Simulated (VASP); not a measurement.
# MnPbO3 (Pm-3m) in VASP: notebook

Runs on MnPbO3. Level: PBEsol. Tasks: single point.

Program: VASP 6.6.1. These are calculated values, not measurements. Logs are shortened: lines on timing, memory, paths and dates and some standing lists are left out, and cuts for length are marked.

### Step 1. The cell of the first run

It takes space group Pm-3m (No. 221, cubic). The conventional cell has a = 3.915 Å, b = 3.915 Å, c = 3.915 Å, α = 90.00°, β = 90.00°, γ = 90.00°. Within 2.6 Å of Mn (site symmetry m-3m) lie 6 O at 1.96 Å. Within 3.6 Å of Pb (site symmetry m-3m) lie 12 O at 2.77 Å and 8 Mn at 3.39 Å. Within 2.6 Å of O (site symmetry 4/mmm) lie 2 Mn at 1.96 Å.

### Step 2. Single point, PBEsol, collinear spin, ferromagnetic start

Input file INCAR:

```
SYSTEM = MnPbO3
PREC     = Accurate       ! precision mode
ENCUT    = 520            ! plane-wave cutoff, eV
EDIFF    = 1E-6           ! SCF threshold, eV
ISMEAR   = -1             ! smearing method
SIGMA    = 0.15           ! smearing width, eV
LREAL    = .FALSE.        ! projectors in reciprocal space
LASPH    = .TRUE.         ! aspherical terms in the spheres
NELM     = 150            ! most SCF steps
ALGO     = Normal         ! electronic algorithm
ISIF     = 2              ! what is computed and relaxed
LWAVE    = .FALSE.        ! write WAVECAR
LCHARG   = .FALSE.        ! write CHGCAR
ISPIN    = 2              ! spin polarisation
MAGMOM   = 2.8 0 0 0 0    ! initial moments
LORBIT   = 11             ! projections on sites
LMAXMIX  = 4              ! l up to which the mixer works
GGA      = PS             ! functional
NBANDS   = 34             ! bands
```

Input file KPOINTS:

```
Automatic mesh
0
G
  2 2 2
  0 0 0
```

Input file POSCAR:

```
MnPbO3
1.0
    3.9146330000      0.0000000000      0.0000000000
    0.0000000000      3.9146330000      0.0000000000
    0.0000000000      0.0000000000      3.9146330000
Mn Pb O
1 1 3
Direct
    0.5000000000      0.5000000000      0.5000000000
    0.0000000000      0.0000000000      0.0000000000
    0.0000000000      0.5000000000      0.5000000000
    0.5000000000      0.0000000000      0.5000000000
    0.5000000000      0.5000000000      0.0000000000
```

Potentials or basis: VASP PAW PBE potentials, release 64 (Mn_pv, Pb_d, O).

Run with:

```sh
$ cat potpaw_PBE.64/Mn_pv/POTCAR potpaw_PBE.64/Pb_d/POTCAR potpaw_PBE.64/O/POTCAR > POTCAR
$ mpirun -np 1 vasp_std > vasp.out
```

OUTCAR:

```text
SYSTEM = MnPbO3
   PREC = Accurate
   ENCUT = 520
   EDIFF = 1E-6
   ISMEAR = -1
   LREAL = .FALSE.
   LASPH = .TRUE.
   NELM = 150
   ISIF = 2
   ISPIN = 2
   LORBIT = 11
   GGA = PS

 ion  position               nearest neighbor table
   1  0.500  0.500  0.500-   3 1.96   4 1.96   5 1.96   5 1.96   4 1.96   3 1.96   2 3.39   2 3.39
                             2 3.39   2 3.39   2 3.39   2 3.39   2 3.39   2 3.39
   2  0.000  0.000  0.000-   3 2.77   4 2.77   5 2.77   3 2.77   4 2.77   3 2.77   5 2.77   3 2.77
                             4 2.77   5 2.77   4 2.77   5 2.77   1 3.39   1 3.39   1 3.39   1 3.39
   3  0.000  0.500  0.500-   1 1.96   1 1.96   2 2.77   2 2.77   2 2.77   2 2.77
   4  0.500  0.000  0.500-   1 1.96   1 1.96   2 2.77   2 2.77   2 2.77   2 2.77
   5  0.500  0.500  0.000-   1 1.96   1 1.96   2 2.77   2 2.77   2 2.77   2 2.77

  LATTYP: Found a simple cubic cell.
 ALAT       =     3.9146330000

  Lattice vectors:

 A1 = (   3.9146330000,   0.0000000000,   0.0000000000)
 A2 = (   0.0000000000,   3.9146330000,   0.0000000000)
 A3 = (   0.0000000000,   0.0000000000,   3.9146330000)

Analysis of symmetry for initial positions (statically):
=====================================================================
 Subroutine PRICEL returns:
 Original cell was already a primitive cell.

 Routine SETGRP: Setting up the symmetry group for a
 simple cubic supercell.

 Subroutine GETGRP returns: Found 48 space group operations
 (whereof 48 operations were pure point group operations)
 out of a pool of 48 trial point group operations.

The static configuration has the point symmetry O_h .

Analysis of symmetry for dynamics (positions and initial velocities):
=====================================================================
 Subroutine PRICEL returns:
 Original cell was already a primitive cell.

 Routine SETGRP: Setting up the symmetry group for a
 simple cubic supercell.

 Subroutine GETGRP returns: Found 48 space group operations
 (whereof 48 operations were pure point group operations)
 out of a pool of 48 trial point group operations.

The dynamic configuration has the point symmetry O_h .

Analysis of structural, dynamic, and magnetic symmetry:
=====================================================================
 Subroutine PRICEL returns:
 Original cell was already a primitive cell.

 Routine SETGRP: Setting up the symmetry group for a
 simple cubic supercell.

 Subroutine GETGRP returns: Found 48 space group operations
 (whereof 48 operations were pure point group operations)
 out of a pool of 48 trial point group operations.

The overall configuration has the point symmetry O_h .
[... 115 lines left out ...]
 spin polarized calculation
  energy-cutoff  :      520.00
  volume of cell :       59.99
 maximum number of plane-waves:      1640
 NGX is ok and might be reduce to    30
   NGX = 15   NGY = 15   NGZ = 15

 number of electron      44.9999969 magnetization       3.3443397

 Free energy of the ion-electron system (eV)
  ---------------------------------------------------
  ext. energy  EPLUGINS =         0.00000000
  ---------------------------------------------------
  free energy    TOTEN  =       -35.67841002 eV

  energy without entropy =      -35.45163409  energy(sigma->0) =      -35.56502205

 E-fermi :   6.0846     XC(G=0): -11.9345

 val. band max:        5.9920238750   @ k =   0.5000   0.0000   0.0000
 cond. band min:       6.1756910698   @ k =   0.5000   0.5000   0.0000
 fundamental gap:      0.1836671948
 Fermi energy:         6.0845888287

 spin component 1

 k-point     1 :       0.0000    0.0000    0.0000
  band No.  band energies     occupation
      1     -44.1041      1.00000
      2     -44.1041      1.00000
      3     -44.1041      1.00000
      4     -12.3943      1.00000
      5     -10.9293      1.00000
      6     -10.9293      1.00000
[... 137 lines left out ...]
     33      20.6413      0.00000
     34      24.7313      0.00000
 Fermi energy:         6.0845888287

 spin component 2

 k-point     1 :       0.0000    0.0000    0.0000
  band No.  band energies     occupation
      1     -40.5998      1.00000
      2     -40.5998      1.00000
      3     -40.5998      1.00000
      4     -12.2892      1.00000
      5     -10.8390      1.00000
      6     -10.8390      1.00000
[... 137 lines left out ...]
     33      21.0327      0.00000
     34      24.7754      0.00000

------------------------ aborting loop because EDIFF is reached ----------------------------------------

  FORCE on cell =-STRESS in cart. coord.  units (eV):
  Direction    XX          YY          ZZ          XY          YZ          ZX
  --------------------------------------------------------------------------------------
  -------------------------------------------------------------------------------------
  Total       -2.8020356     -2.8020356     -2.8020356      0.0000000      0.0000000     -0.0000000
  in kB      -74.8360879    -74.8360879    -74.8360879      0.0000000      0.0000000     -0.0000000
  external PRESSURE =     -74.8360879 kB  Pullay stress =       0.0000000 kB

 VOLUME and BASIS-vectors are now :
 -----------------------------------------------------------------------------
  energy-cutoff  :      520.00
  volume of cell :       59.99
      direct lattice vectors                 reciprocal lattice vectors
     3.914633000  0.000000000  0.000000000     0.255451788  0.000000000  0.000000000
     0.000000000  3.914633000  0.000000000     0.000000000  0.255451788  0.000000000
     0.000000000  0.000000000  3.914633000     0.000000000  0.000000000  0.255451788

 POSITION                                       TOTAL-FORCE (eV/Angst)
 -----------------------------------------------------------------------------------
      1.95732      1.95732      1.95732         0.000000      0.000000      0.000000
      0.00000      0.00000      0.00000         0.000000      0.000000      0.000000
      0.00000      1.95732      1.95732         0.000000      0.000000      0.000000
      1.95732      0.00000      1.95732         0.000000      0.000000      0.000000
      1.95732      1.95732      0.00000         0.000000      0.000000      0.000000
 -----------------------------------------------------------------------------------
    total drift:                                0.000000      0.000000     -0.000000

  FREE ENERGIE OF THE ION-ELECTRON SYSTEM (eV)
  ---------------------------------------------------
  free  energy   TOTEN  =       -35.6784100193 eV

  energy  without entropy=      -35.4516340891  energy(sigma->0) =      -35.56502205

 total charge

# of ion       s       p       d       tot
------------------------------------------
    1        0.281   6.418   4.819  11.518
    2        1.468   0.348   9.866  11.681
    3        1.563   3.388   0.000   4.951
    4        1.563   3.388   0.000   4.951
    5        1.563   3.388   0.000   4.951
--------------------------------------------------
tot          6.436  16.931  14.685  38.052

 magnetization (x)

# of ion       s       p       d       tot
------------------------------------------
    1        0.006   0.026   3.140   3.173
    2       -0.020   0.008  -0.001  -0.013
    3        0.006   0.015   0.000   0.022
    4        0.006   0.015   0.000   0.022
    5        0.006   0.015   0.000   0.022
--------------------------------------------------
tot          0.005   0.081   3.139   3.225
```

stdout:

```text
POSCAR found type information on POSCAR MnPbO
 POSCAR found :  3 types and       5 ions
 scaLAPACK will be used
 -----------------------------------------------------------------------------
|                                                                             |
|                                                                             |
|     You enforced a specific xc type in the INCAR file but a different       |
|     I HOPE YOU KNOW WHAT YOU ARE DOING!                                     |
|                                                                             |
 -----------------------------------------------------------------------------

 LDA part: xc-table for (Slater+PW92), standard interpolation
 POSCAR, INCAR and KPOINTS ok, starting setup
 FFT: planning ... GRIDC
 FFT: planning ... GRID_SOFT
 FFT: planning ... GRID
 WAVECAR not read
 entering main loop
```

Run time: 44 s. Hardware: 1 thread of Intel Xeon Platinum 8259CL at 2.50GHz (Skylake/Cascade Lake), shared host; peak memory 0.19 GiB.

What came out:

```yaml
Free_energy: -35.6784 eV
Pressure: -7.5 GPa
Net_moment: 3.34 μB per cell
Site_moments: Mn +3.17; Pb -0.01; O +0.02 μB
Valence_electrons_inside_the_program's_atomic_spheres: Mn 11.52; Pb 11.68; O 4.95
```

Caveat: the k points lie up to 0.80 Å⁻¹ apart; the PAW data sets were made with another functional, which shifts forces and pressure a little; spin-orbit coupling is left out, which moves the levels of the heavy elements; a cell with one magnetic atom can't hold antiferromagnetic order, which such compounds often take; semilocal functionals often make such compounds metallic where correlation or magnetic order opens a gap, which also shifts bond lengths. With open d or f shells a metallic result of PBEsol can be an artefact of self-interaction; +U or a hybrid may open a gap.

### Step 3. Single point, PBEsol, collinear spin, ferromagnetic start

Input file INCAR:

```
PREC = Accurate
ENCUT = 520
EDIFF = 1E-6
ISMEAR = -1
SIGMA = 0.15
LREAL = F
LASPH = T
NELM = 150
ALGO = Normal
ISIF = 2
LWAVE = F
LCHARG = T
ISPIN = 2
MAGMOM = 2.8 0 0 0 0
LORBIT = 11
LMAXMIX = 4
GGA = PS
LELF = T
LVHAR = T
NBANDS = 34
```

Input file KPOINTS:

```
Automatic mesh
0
Gamma
  3 3 3
```

POSCAR is that of step 2.

Potentials or basis: VASP PAW PBE potentials, release 64 (Mn_pv, Pb_d, O).

Run with:

```sh
$ cat potpaw_PBE.64/Mn_pv/POTCAR potpaw_PBE.64/Pb_d/POTCAR potpaw_PBE.64/O/POTCAR > POTCAR
$ mpirun -np 1 vasp_std > vasp.out
```

OUTCAR:

```text
PREC = Accurate
   ENCUT = 520
   EDIFF = 1E-6
   ISMEAR = -1
   LREAL = F
   LASPH = T
   NELM = 150
   ISIF = 2
   ISPIN = 2
   LORBIT = 11
   GGA = PS

 ion  position               nearest neighbor table
   1  0.500  0.500  0.500-   3 1.96   4 1.96   5 1.96   5 1.96   4 1.96   3 1.96   2 3.39   2 3.39
                             2 3.39   2 3.39   2 3.39   2 3.39   2 3.39   2 3.39
   2  0.000  0.000  0.000-   3 2.77   4 2.77   5 2.77   3 2.77   4 2.77   3 2.77   5 2.77   3 2.77
                             4 2.77   5 2.77   4 2.77   5 2.77   1 3.39   1 3.39   1 3.39   1 3.39
   3  0.000  0.500  0.500-   1 1.96   1 1.96   2 2.77   2 2.77   2 2.77   2 2.77
   4  0.500  0.000  0.500-   1 1.96   1 1.96   2 2.77   2 2.77   2 2.77   2 2.77
   5  0.500  0.500  0.000-   1 1.96   1 1.96   2 2.77   2 2.77   2 2.77   2 2.77

  LATTYP: Found a simple cubic cell.
[... 510 lines left out ...]
      1.95732      1.95732      1.95732         0.000000      0.000000      0.000000
      0.00000      0.00000      0.00000         0.000000      0.000000      0.000000
      0.00000      1.95732      1.95732         0.000000      0.000000      0.000000
      1.95732      0.00000      1.95732         0.000000      0.000000      0.000000
      1.95732      1.95732      0.00000         0.000000      0.000000      0.000000
 -----------------------------------------------------------------------------------
    total drift:                                0.000000      0.000000     -0.000000

  FREE ENERGIE OF THE ION-ELECTRON SYSTEM (eV)
  ---------------------------------------------------
  free  energy   TOTEN  =       -36.3190758849 eV

  energy  without entropy=      -36.1901997387  energy(sigma->0) =      -36.25463781

 total charge

# of ion       s       p       d       tot
------------------------------------------
    1        0.298   6.383   4.842  11.524
    2        1.478   0.368   9.862  11.708
    3        1.569   3.369   0.000   4.937
    4        1.569   3.369   0.000   4.937
    5        1.569   3.369   0.000   4.937
--------------------------------------------------
tot          6.482  16.857  14.704  38.043

 magnetization (x)

# of ion       s       p       d       tot
------------------------------------------
    1        0.008   0.018   2.919   2.946
    2       -0.042   0.020  -0.000  -0.022
    3        0.005  -0.015   0.000  -0.010
    4        0.005  -0.015   0.000  -0.010
    5        0.005  -0.015   0.000  -0.010
--------------------------------------------------
tot         -0.020  -0.007   2.919   2.892
```

OSZICAR:

```text
N       E                     dE             d eps       ncg     rms          rms(c)
DAV:   1     0.532018587565E+03    0.53202E+03   -0.23149E+04   552   0.160E+03
DAV:   2     0.118950511222E+02   -0.52012E+03   -0.47777E+03   562   0.457E+02
DAV:   3    -0.445547735557E+02   -0.56450E+02   -0.54502E+02   638   0.162E+02
DAV:   4    -0.464420886669E+02   -0.18873E+01   -0.18793E+01   630   0.306E+01
DAV:   5    -0.464955728946E+02   -0.53484E-01   -0.53452E-01   708   0.560E+00    0.286E+01
DAV:   6    -0.487991401436E+02   -0.23036E+01   -0.90875E+01   616   0.681E+01    0.569E+01
DAV:   7    -0.377268200030E+02    0.11072E+02   -0.96779E+01   568   0.787E+01    0.132E+01
DAV:   8    -0.364646476718E+02    0.12622E+01   -0.36105E+00   548   0.142E+01    0.569E+00
DAV:   9    -0.363044482343E+02    0.16020E+00   -0.75421E-01   668   0.702E+00    0.204E+00
DAV:  10    -0.363211827364E+02   -0.16735E-01   -0.11274E-01   610   0.228E+00    0.113E+00
DAV:  11    -0.363210088383E+02    0.17390E-03   -0.12601E-02   680   0.116E+00    0.895E-01
DAV:  12    -0.363186926616E+02    0.23162E-02   -0.41497E-03   678   0.732E-01    0.555E-01
DAV:  13    -0.363190287241E+02   -0.33606E-03   -0.15889E-03   682   0.455E-01    0.152E-01
DAV:  14    -0.363190927356E+02   -0.64011E-04   -0.28004E-04   674   0.153E-01    0.968E-02
DAV:  15    -0.363190752380E+02    0.17498E-04   -0.95896E-05   690   0.106E-01    0.234E-02
DAV:  16    -0.363190758849E+02   -0.64697E-06   -0.90716E-06   582   0.246E-02
   1 F= -.36319076E+02 E0= -.36254638E+02  d E =-.128876E+00  mag=     3.0151
```

stdout:

```text
POSCAR found type information on POSCAR MnPbO
 POSCAR found :  3 types and       5 ions
 scaLAPACK will be used
 -----------------------------------------------------------------------------
|                                                                             |
|                                                                             |
|     You enforced a specific xc type in the INCAR file but a different       |
|     I HOPE YOU KNOW WHAT YOU ARE DOING!                                     |
|                                                                             |
 -----------------------------------------------------------------------------

 LDA part: xc-table for (Slater+PW92), standard interpolation
 POSCAR, INCAR and KPOINTS ok, starting setup
 FFT: planning ... GRIDC
 FFT: planning ... GRID_SOFT
 FFT: planning ... GRID
 WAVECAR not read
 entering main loop
```

Run time: 25 s. Hardware: 1 thread of Intel Xeon Platinum 8259CL at 2.50GHz (Skylake/Cascade Lake), shared host; peak memory 0.19 GiB.

What came out:

| Item | Value |
| --- | --- |
| Free energy | -36.3191 eV |
| Pressure | -10.8 GPa |
| Band gap on the k mesh | zero (filled and empty bands overlap) |
| Net moment | 3.02 μB per cell |
| Site moments | Mn +2.95; Pb -0.02; O -0.01 μB |
| Valence electrons inside the program's atomic spheres | Mn 11.52; Pb 11.71; O 4.94 |

Caveat: the k points lie up to 0.54 Å⁻¹ apart; the PAW data sets were made with another functional, which shifts forces and pressure a little; spin-orbit coupling is left out, which moves the levels of the heavy elements; a cell with one magnetic atom can't hold antiferromagnetic order, which such compounds often take; semilocal functionals often make such compounds metallic where correlation or magnetic order opens a gap, which also shifts bond lengths. With open d or f shells a metallic result of PBEsol can be an artefact of self-interaction; +U or a hybrid may open a gap.
